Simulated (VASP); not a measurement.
# La35YO54 (a cell with a defect) in VASP: single point with PBE

Aim: the single point of La35YO54 (a cell with a defect) with PBE.

Program: VASP 6.6.1. These are calculated values, not measurements. Logs are shortened: lines on timing, memory, paths and dates and some standing lists are left out, and cuts for length are marked.

### 1 The cell of the first run

The cell holds a defect, 90 atoms: a = 11.822 Å, b = 11.822 Å, c = 12.376 Å, α = 90.00°, β = 90.00°, γ = 120.00°.

### 2 Single point, PBE

The input, INCAR:

```
ALGO = Normal ; EDIFF = 1E-6
ENCUT = 520 ; GGA = PE
GGA_COMPAT = False ; ISIF = 2
ISMEAR = 0 ; LASPH = True
LCHARG = True ; LELF = True
LMAXMIX = 6 ; LREAL = Auto
LVHAR = True ; LWAVE = False
NBANDS = 411 ; NELM = 200
PREC = Accurate ; SIGMA = 0.01
```

The input, KPOINTS:

```
k-points
0
Gamma
  1 1 1
```

The input, POSCAR:

```
La35YO54
1.0
   11.8217180592     -0.0000000912      0.0000000000
   -5.9108589506     10.2379082013      0.0000000000
    0.0000000000      0.0000000000     12.3757188400
La O Y
35 54 1
Direct
    0.2248662053      0.1124726681      0.3766056197
    0.1112436228      0.2219389361      0.1250114127
    0.2224853347      0.1103337602      0.8758474685
    0.1102377166      0.2214230812      0.6243635992
    0.2247828221      0.4449885560      0.3766113235
    0.1107636665      0.5549682063      0.1247274853
    0.2225115246      0.4447622286      0.8758309971
    0.1099916068      0.5535196156      0.6232186008
    0.2219443912      0.7772845759      0.3767037312
    0.1107565834      0.8884242566      0.1247577020
    0.2219848902      0.7773282458      0.8756531724
    0.1099433728      0.8890945105      0.6232024942
    0.5540965389      0.1125786238      0.3766622154
    0.4451034835      0.2236687322      0.1243777607
    0.5544258554      0.1104110902      0.8757791242
    0.4457503039      0.2251588062      0.6211766761
    0.4450382049      0.5540952079      0.1243477695
    0.5551555096      0.4438844389      0.8766972036
    0.4457679341      0.5531422756      0.6211513429
    0.5540393281      0.7741319102      0.3766636532
    0.4443294326      0.8884748707      0.1247968290
    0.5544604506      0.7766350087      0.8757552511
    0.4457247910      0.8891630166      0.6231589637
    0.8885240035      0.1105536615      0.3775125955
    0.7771443071      0.2218835561      0.1250068917
    0.8887324588      0.1106869450      0.8776594192
    0.7779444905      0.2212566568      0.6244260086
    0.8867724872      0.4450391715      0.3765880942
    0.7758468862      0.5542082550      0.1241938175
    0.8887134993      0.4446680132      0.8757825043
    0.7738091213      0.5531722676      0.6211404854
    0.8867534827      0.7742524701      0.3765958463
    0.7771351719      0.8878293501      0.1250329513
    0.8886728781      0.7766609961      0.8757726491
    0.7780050945      0.8894257985      0.6244282650
    0.2234328734      0.1110295809      0.1786843956
    0.1118252689      0.2222074137      0.3244081238
   -0.0000654350     -0.0007191234      0.0019830766
    0.2220548588      0.1108579039      0.6765195402
    0.1110641978      0.2218357773      0.8237912668
   -0.0012094211      0.0004099027      0.5021959738
    0.2233716325      0.4450028135      0.1786884835
    0.1103605196      0.5541850273      0.3239538538
   -0.0000313240      0.3332421489      0.0019835712
    0.2220559172      0.4438116007      0.6764974676
    0.1106778609      0.5549358155      0.8217172490
   -0.0012215751      0.3310243855      0.5021147869
    0.2219796361      0.7773103261      0.1788019308
    0.1103586289      0.8888160900      0.3239950677
    0.0014582554      0.6670563631     -0.0003398433
    0.2219451286      0.7773013442      0.6738731829
    0.1106144819      0.8883431560      0.8216663177
   -0.0039673176      0.6643106788      0.4963909062
    0.5540985959      0.1110529146      0.1788403722
    0.4490566509      0.2317634569      0.3244202164
    0.3321687859     -0.0023650371     -0.0006002318
    0.5554698671      0.1110509875      0.6762978689
    0.4439129409      0.2212972630      0.8237579359
    0.3347968178      0.0031852201      0.4963745471
    0.5554535909      0.4440973921      0.1799142508
    0.4489508608      0.5499389523      0.3243710305
    0.3338642896      0.3332872815      0.0021460222
    0.5551360597      0.4438376072      0.6813682804
    0.4439321366      0.5552399499      0.8237127979
    0.3410824707      0.3368352577      0.5009580413
    0.5541093033      0.7756949413      0.1788948876
    0.4451179162      0.8888826621      0.3241564084
    0.3322647781      0.6671633775     -0.0005350418
    0.5555201922      0.7770149123      0.6761903427
    0.4443498508      0.8884643287      0.8215284230
    0.3347288516      0.6642582931      0.4963604705
    0.8885154584      0.1105412942      0.1784847617
    0.7768688973      0.2222337740      0.3244953050
    0.6656510694     -0.0008936641      0.0022014290
    0.8887019320      0.1106828108      0.6793694782
    0.7773980924      0.2217162535      0.8237630325
    0.6684669108      0.0005774303      0.5023184624
    0.8882052897      0.4449185418      0.1786436725
    0.7678990145      0.5502004657      0.3240462091
    0.6659662904      0.3330243630      0.0020826037
    0.8881251849      0.4436774245      0.6764164188
    0.7777926500      0.5552031416      0.8238560537
    0.6619311708      0.3375764868      0.5003131087
    0.8881959864      0.7758592607      0.1786963795
    0.7768546712      0.8871821158      0.3245953362
    0.6660300663      0.6657283114      0.0020286164
    0.8880319225      0.7770171664      0.6763288472
    0.7774162498      0.8883438006      0.8236862459
    0.6616276067      0.6563927896      0.5000825719
    0.5557068973      0.4442804800      0.3688238279
```

Potentials or basis: VASP PAW PBE potentials, release 64 (La, O, Y_sv).

On the command line:

```bash
$ cat potpaw_PBE.64/La/POTCAR potpaw_PBE.64/O/POTCAR potpaw_PBE.64/Y_sv/POTCAR > POTCAR
$ mpirun -np 1 vasp_gam > vasp.out
```

OUTCAR:

```text
EDIFF = 1E-6
   ENCUT = 520
   GGA = PE
   ISIF = 2
   ISMEAR = 0
   LASPH = True
   LREAL = Auto
   NELM = 200
   PREC = Accurate

 ion  position               nearest neighbor table
   1  0.225  0.112  0.377-  37 2.37  49 2.38  55 2.39  36 2.45  59 2.69  65 2.77  41 2.79  90 3.92

   2  0.111  0.222  0.125-  72 2.37  42 2.38  36 2.38  37 2.47  62 2.74  44 2.74  38 2.74
   3  0.222  0.110  0.876-  58 2.36  52 2.37  40 2.37  39 2.47  56 2.74  38 2.76  62 2.77
   4  0.110  0.221  0.624-  45 2.37  39 2.37  75 2.37  40 2.47  41 2.72  47 2.72  65 2.81
   5  0.225  0.445  0.377-  37 2.37  43 2.38  61 2.39  42 2.45  71 2.69  65 2.77  47 2.79  90 3.92
[... 73 lines left out ...]
  68  0.332  0.667  0.999-  11 2.73  22 2.74   7 2.74  21 2.75   6 2.75  17 2.78
  69  0.556  0.777  0.676-  23 2.37  35 2.37  19 2.39  22 2.47
  70  0.444  0.888  0.822-  22 2.37  15 2.37  11 2.37  23 2.46
  71  0.335  0.664  0.496-  20 2.69   5 2.69   9 2.75  19 2.75   8 2.79  23 2.79
  72  0.889  0.111  0.178-  33 2.37  25 2.37   2 2.37  24 2.46
  73  0.777  0.222  0.324-  13 2.37  28 2.37  24 2.38  25 2.47
  74  0.666  0.999  0.002-  21 2.73  25 2.74  33 2.74  26 2.76  22 2.76  15 2.76
  75  0.889  0.111  0.679-  35 2.37  27 2.37   4 2.37  26 2.45
  76  0.777  0.222  0.824-  30 2.37  15 2.37  26 2.37  27 2.47
  77  0.668  0.001  0.502-  27 2.72  35 2.72  23 2.73  24 2.73  13 2.79  20 2.79
  78  0.888  0.445  0.179-  29 2.37   6 2.37  25 2.38  28 2.45
  79  0.768  0.550  0.324-  90 2.24  28 2.39  32 2.39  29 2.47
  80  0.666  0.333  0.002-  14 2.72  29 2.72  25 2.74  18 2.75  15 2.76  30 2.76
  81  0.888  0.444  0.676-   8 2.36  27 2.37  31 2.39  30 2.47
  82  0.778  0.555  0.824-  34 2.36  30 2.36  18 2.37  31 2.51
  83  0.662  0.338  0.500-  31 2.67  16 2.67  90 2.72  28 2.77  13 2.77
  84  0.888  0.776  0.179-  29 2.37  10 2.37  33 2.38  32 2.45
  85  0.777  0.887  0.325-  32 2.37  20 2.37  24 2.38  33 2.47
  86  0.666  0.666  0.002-  17 2.72  29 2.72  33 2.74  18 2.75  22 2.76  34 2.76
  87  0.888  0.777  0.676-  12 2.37  35 2.37  31 2.39  34 2.47
  88  0.777  0.888  0.824-  34 2.37  22 2.37  26 2.37  35 2.47
  89  0.662  0.656  0.500-  31 2.67  19 2.67  90 2.71  32 2.77  20 2.77
  90  0.556  0.444  0.369-  79 2.24  61 2.24  55 2.24  60 2.34  89 2.71  83 2.72  65 2.74  29 3.77
                            17 3.77  14 3.78  31 3.84  19 3.84  16 3.85  32 3.91  28 3.91  20 3.91

  LATTYP: Found a hexagonal cell.
 ALAT       =    11.8217180592
 C/A-ratio  =     1.0468629668

  Lattice vectors:

 A1 = (  11.8217180592,  -0.0000000912,   0.0000000000)
 A2 = (  -5.9108589506,  10.2379082013,   0.0000000000)
 A3 = (   0.0000000000,   0.0000000000,  12.3757188400)

Analysis of symmetry for initial positions (statically):
=====================================================================
 Subroutine PRICEL returns:
 Original cell was already a primitive cell.

 Routine SETGRP: Setting up the symmetry group for a
 hexagonal supercell.

 Subroutine GETGRP returns: Found  1 space group operations
 (whereof  1 operations were pure point group operations)
 out of a pool of 24 trial point group operations.

The static configuration has the point symmetry C_1 .

Analysis of symmetry for dynamics (positions and initial velocities):
=====================================================================
 Subroutine PRICEL returns:
 Original cell was already a primitive cell.

 Routine SETGRP: Setting up the symmetry group for a
 hexagonal supercell.

 Subroutine GETGRP returns: Found  1 space group operations
 (whereof  1 operations were pure point group operations)
 out of a pool of 24 trial point group operations.

The dynamic configuration has the point symmetry C_1 .

 Subroutine INISYM returns: Found  1 space group operations
[... 233 lines left out ...]
   total plane-waves  NPLWV = 777600
   dimension x,y,z NGX =    90 NGY =   90 NGZ =   96
   dimension x,y,z NGXF=   180 NGYF=  180 NGZF=  192
   ions per type =              35  54   1
   NGX,Y,Z   is equivalent  to a cutoff of  12.66, 12.66, 12.90 a.u.
   NGXF,Y,Z  is equivalent  to a cutoff of  25.31, 25.31, 25.79 a.u.
 SYSTEM =  unknown system
   PREC   = accura    normal or accurate (medium, high low for compatibility)
   ISTART =      0    job   : 0-new  1-cont  2-samecut
   ICHARG =      2    charge: 1-file 2-atom 10-const
   ISPIN  =      1    spin polarized calculation?
   LNONCOLLINEAR =      F non collinear calculations
   LSORBIT =      F    spin-orbit coupling
   LASPH  =      T    aspherical Exc in radial PAW
   ENCUT  =  520.0 eV  38.22 Ry    6.18 a.u.  21.98 21.98 23.01*2*pi/ulx,y,z
   NELM   =    200;   NELMIN=  2; NELMDL= -5     # of ELM steps
   EDIFF  = 0.1E-05   stopping-criterion for ELM
   LREAL  =      T    real-space projection
   EDIFFG = 0.1E-04   stopping-criterion for IOM
   NSW    =      0    number of steps for IOM
   IBRION =     -1    ionic relax: 0-MD 1-quasi-New 2-CG
   NFREE  =      0    steps in history (QN), initial steepest desc. (CG)
   ISIF   =      2    stress and relaxation
   ISYM   =      2    0-nonsym 1-usesym 2-fastsym
   POTIM  = 0.5000    time-step for ionic-motion
   TEBEG  =    0.0;   TEEND  =   0.0 temperature during run
   PSTRESS=    0.0 pullay stress
   NELECT =     720.0000    total number of electrons
   NUPDOWN=      -1.0000    fix difference up-down
   EMIN   =  10.00;   EMAX   =-10.00  energy-range for DOS
   EFERMI =   0.00;   METHOD = LEGACY
   ISMEAR =     0;   SIGMA  =   0.01  broadening in eV -4-tet -1-fermi 0-gaus
   EFERMI_NEDOS =   21; number of points for ismear=-14 and -15
   IALGO  =     38    algorithm
   IMIX   =      4    mixing-type and parameters
     AMIX     =   0.40;   BMIX     =  1.00
     AMIX_MAG =   1.60;   BMIX_MAG =  1.00
  volume/ion in A,a.u.               =      16.64       112.31
  Fermi-wavevector in a.u.,A,eV,Ry     =   1.282424  2.423430 22.376289  1.644611
  Thomas-Fermi vector in A             =   2.414736
   LORBIT       =      0    0 simple, 1 ext, 2 COOP (PROOUT), +10 PAW based schemes
   GGA     = PE    functional components
   LHFCALC =     F    Hartree Fock is set to
   AEXX    =    0.0000 exact exchange contribution
   IVDW    =     0    specifies the selected vdW correction
   LEPSILON=     F    determine dielectric tensor
   LRPA    =     F    only Hartree local field effects (RPA)
 non-spin polarized calculation
 Gauss-broadening in eV      SIGMA  =   0.01
  energy-cutoff  :      520.00
  volume of cell :     1497.83
 maximum number of plane-waves:     20145
 NGX is ok and might be reduce to    90
   NGX = 43   NGY = 43   NGZ = 47

 number of electron     719.9999852 magnetization

 Free energy of the ion-electron system (eV)
  ---------------------------------------------------
  ext. energy  EPLUGINS =         0.00000000
  ---------------------------------------------------
  free energy    TOTEN  =      -754.48275867 eV

  energy without entropy =     -754.48275867  energy(sigma->0) =     -754.48275867

 E-fermi :   5.7102     XC(G=0): -10.3707

 val. band max:        5.6358114110   @ k =   0.0000   0.0000   0.0000
 cond. band min:       9.5328927674   @ k =   0.0000   0.0000   0.0000
 fundamental gap:      3.8970813564
 Fermi energy:         5.7102230290

 k-point     1 :       0.0000    0.0000    0.0000
  band No.  band energies     occupation
      1     -34.4065      2.00000
      2     -24.1933      2.00000
      3     -24.1054      2.00000
      4     -24.0764      2.00000
      5     -24.0693      2.00000
      6     -24.0690      2.00000
[... 364 lines left out ...]
    371       9.9355      0.00000
    372      10.0421      0.00000
 [bands above 372 left out]

------------------------ aborting loop because EDIFF is reached ----------------------------------------

  FORCE on cell =-STRESS in cart. coord.  units (eV):
  Direction    XX          YY          ZZ          XY          YZ          ZX
  --------------------------------------------------------------------------------------
  -------------------------------------------------------------------------------------
  Total       -9.2638913     -9.2860886     -5.7261737      0.0087807     -0.0344403     -0.0126575
  in kB       -9.9092725     -9.9330162     -6.1250952      0.0093924     -0.0368396     -0.0135393
  external PRESSURE =      -8.6557946 kB  Pullay stress =       0.0000000 kB

 VOLUME and BASIS-vectors are now :
 -----------------------------------------------------------------------------
  energy-cutoff  :      520.00
  volume of cell :     1497.83
      direct lattice vectors                 reciprocal lattice vectors
    11.821718059 -0.000000091  0.000000000     0.084590074  0.048838101  0.000000000
    -5.910858951 10.237908201  0.000000000     0.000000001  0.097676203  0.000000000
     0.000000000  0.000000000 12.375718840     0.000000000  0.000000000  0.080803387

 POSITION                                       TOTAL-FORCE (eV/Angst)
 -----------------------------------------------------------------------------------
      1.99349      1.15148      4.66077         0.000237      0.000446     -0.011797
      0.00324      2.27219      1.54711         0.001443      0.000467      0.010845
      1.97799      1.12959     10.83924         0.001348      0.000682     -0.011932
     -0.00560      2.26691      7.72695        -0.001601     -0.001847      0.012695
      0.02705      4.55575      4.66084         0.000053      0.000518     -0.012990
     -1.97092      5.68171      1.54359         0.000112     -0.000545      0.011646
[... 82 lines left out ...]
      3.94173      6.72009      6.18888        -0.000825      0.003070      0.000347
      3.94333      4.54850      4.56446         0.002530      0.001051     -0.013540
 -----------------------------------------------------------------------------------
    total drift:                               -0.001245      0.002443      0.001067

  FREE ENERGIE OF THE ION-ELECTRON SYSTEM (eV)
  ---------------------------------------------------
  free  energy   TOTEN  =      -754.4827586707 eV

  energy  without entropy=     -754.4827586707  energy(sigma->0) =     -754.48275867
```

Run time: 1.5 h. Hardware: 1 thread of Intel Xeon 8259CL, shared host; peak memory 1.5 GiB.

Results:

- Free energy: -754.4828 eV
- Pressure: -0.9 GPa
- Largest force: 0.026 eV/Å
- Band gap on the k mesh: 3.90 eV

Forces on the atoms (eV/Å):
```
La   0.000  0.000 -0.012
La   0.001  0.000  0.011
La   0.001  0.001 -0.012
La  -0.002 -0.002  0.013
La   0.000  0.001 -0.013
La   0.000 -0.001  0.012
La   0.001  0.000 -0.012
La   0.000  0.001  0.015
La   0.000 -0.001 -0.014
La   0.000  0.000  0.010
La   0.000  0.000 -0.012
La   0.001 -0.001  0.015
La   0.000  0.000 -0.015
La   0.000  0.006  0.013
La  -0.001  0.000 -0.011
La   0.001  0.005  0.018
La   0.004 -0.003  0.013
La   0.001 -0.001 -0.016
La   0.004 -0.002  0.017
La  -0.001  0.000 -0.014
La   0.000  0.000  0.012
La   0.000 -0.001 -0.010
La  -0.001 -0.001  0.015
La   0.000  0.000 -0.021
La  -0.001  0.001  0.013
La   0.000  0.000 -0.010
La   0.001 -0.001  0.011
La   0.000  0.001 -0.013
La  -0.005 -0.003  0.015
La  -0.001  0.000 -0.011
La  -0.003 -0.002  0.017
La   0.001  0.000 -0.013
La   0.000 -0.002  0.012
La   0.000 -0.001 -0.011
La   0.000  0.002  0.012
O   -0.003 -0.001 -0.004
O    0.001  0.001  0.009
O    0.000 -0.001  0.000
O    0.000  0.000 -0.009
O   -0.001 -0.002  0.006
O   -0.002  0.000  0.003
O   -0.002 -0.002 -0.004
O    0.000  0.002  0.009
O    0.000 -0.001 -0.003
O    0.000  0.001 -0.009
O    0.000  0.000  0.001
O    0.000 -0.001  0.003
O    0.001  0.000 -0.001
O    0.002  0.000  0.007
O    0.001  0.000 -0.003
O    0.001 -0.001 -0.008
O   -0.001  0.000  0.002
O    0.003  0.000  0.002
O    0.003 -0.001 -0.005
O    0.001 -0.023 -0.006
O    0.000 -0.004 -0.002
O    0.001  0.001 -0.006
O   -0.001  0.002  0.010
O    0.001 -0.004  0.002
O   -0.001  0.002 -0.006
O   -0.022  0.014 -0.005
O    0.001 -0.001  0.002
O    0.000  0.002 -0.006
O    0.001  0.000  0.011
O   -0.002 -0.002 -0.003
O   -0.001  0.004 -0.003
O   -0.001  0.000  0.006
O   -0.003  0.000 -0.003
O   -0.001  0.001 -0.009
O    0.000  0.000  0.001
O   -0.002  0.000  0.001
O    0.000 -0.001 -0.002
O   -0.001  0.000  0.008
O    0.000 -0.002  0.000
O    0.001 -0.002 -0.006
O    0.000  0.000  0.006
O    0.001  0.000  0.003
O    0.001 -0.002 -0.004
O    0.019  0.014 -0.003
O    0.001 -0.001  0.001
O    0.001  0.001 -0.008
O    0.000 -0.001  0.008
O    0.000  0.000 -0.001
O    0.000  0.005 -0.003
O   -0.002  0.002  0.007
O    0.000 -0.001  0.003
O    0.001  0.001 -0.008
O    0.000  0.002  0.007
O   -0.001  0.003  0.000
Y    0.003  0.001 -0.014
```

Stress tensor (GPa, compression positive):
```
-0.99  0.00  0.00
 0.00 -0.99  0.00
 0.00  0.00 -0.61
```

Levels at points of the mesh, in eV from the valence-band top:
```csv
k point,band 357,band 358,band 359,band 360,band 361,band 362,band 363,band 364
"(0.00, 0.00, 0.00)",-0.02,0.00,0.00,0.00,3.90,3.90,4.04,4.04
```

Caveat: the k points lie up to 0.61 Å⁻¹ apart; spin-orbit coupling is left out, which moves the levels of the heavy elements.
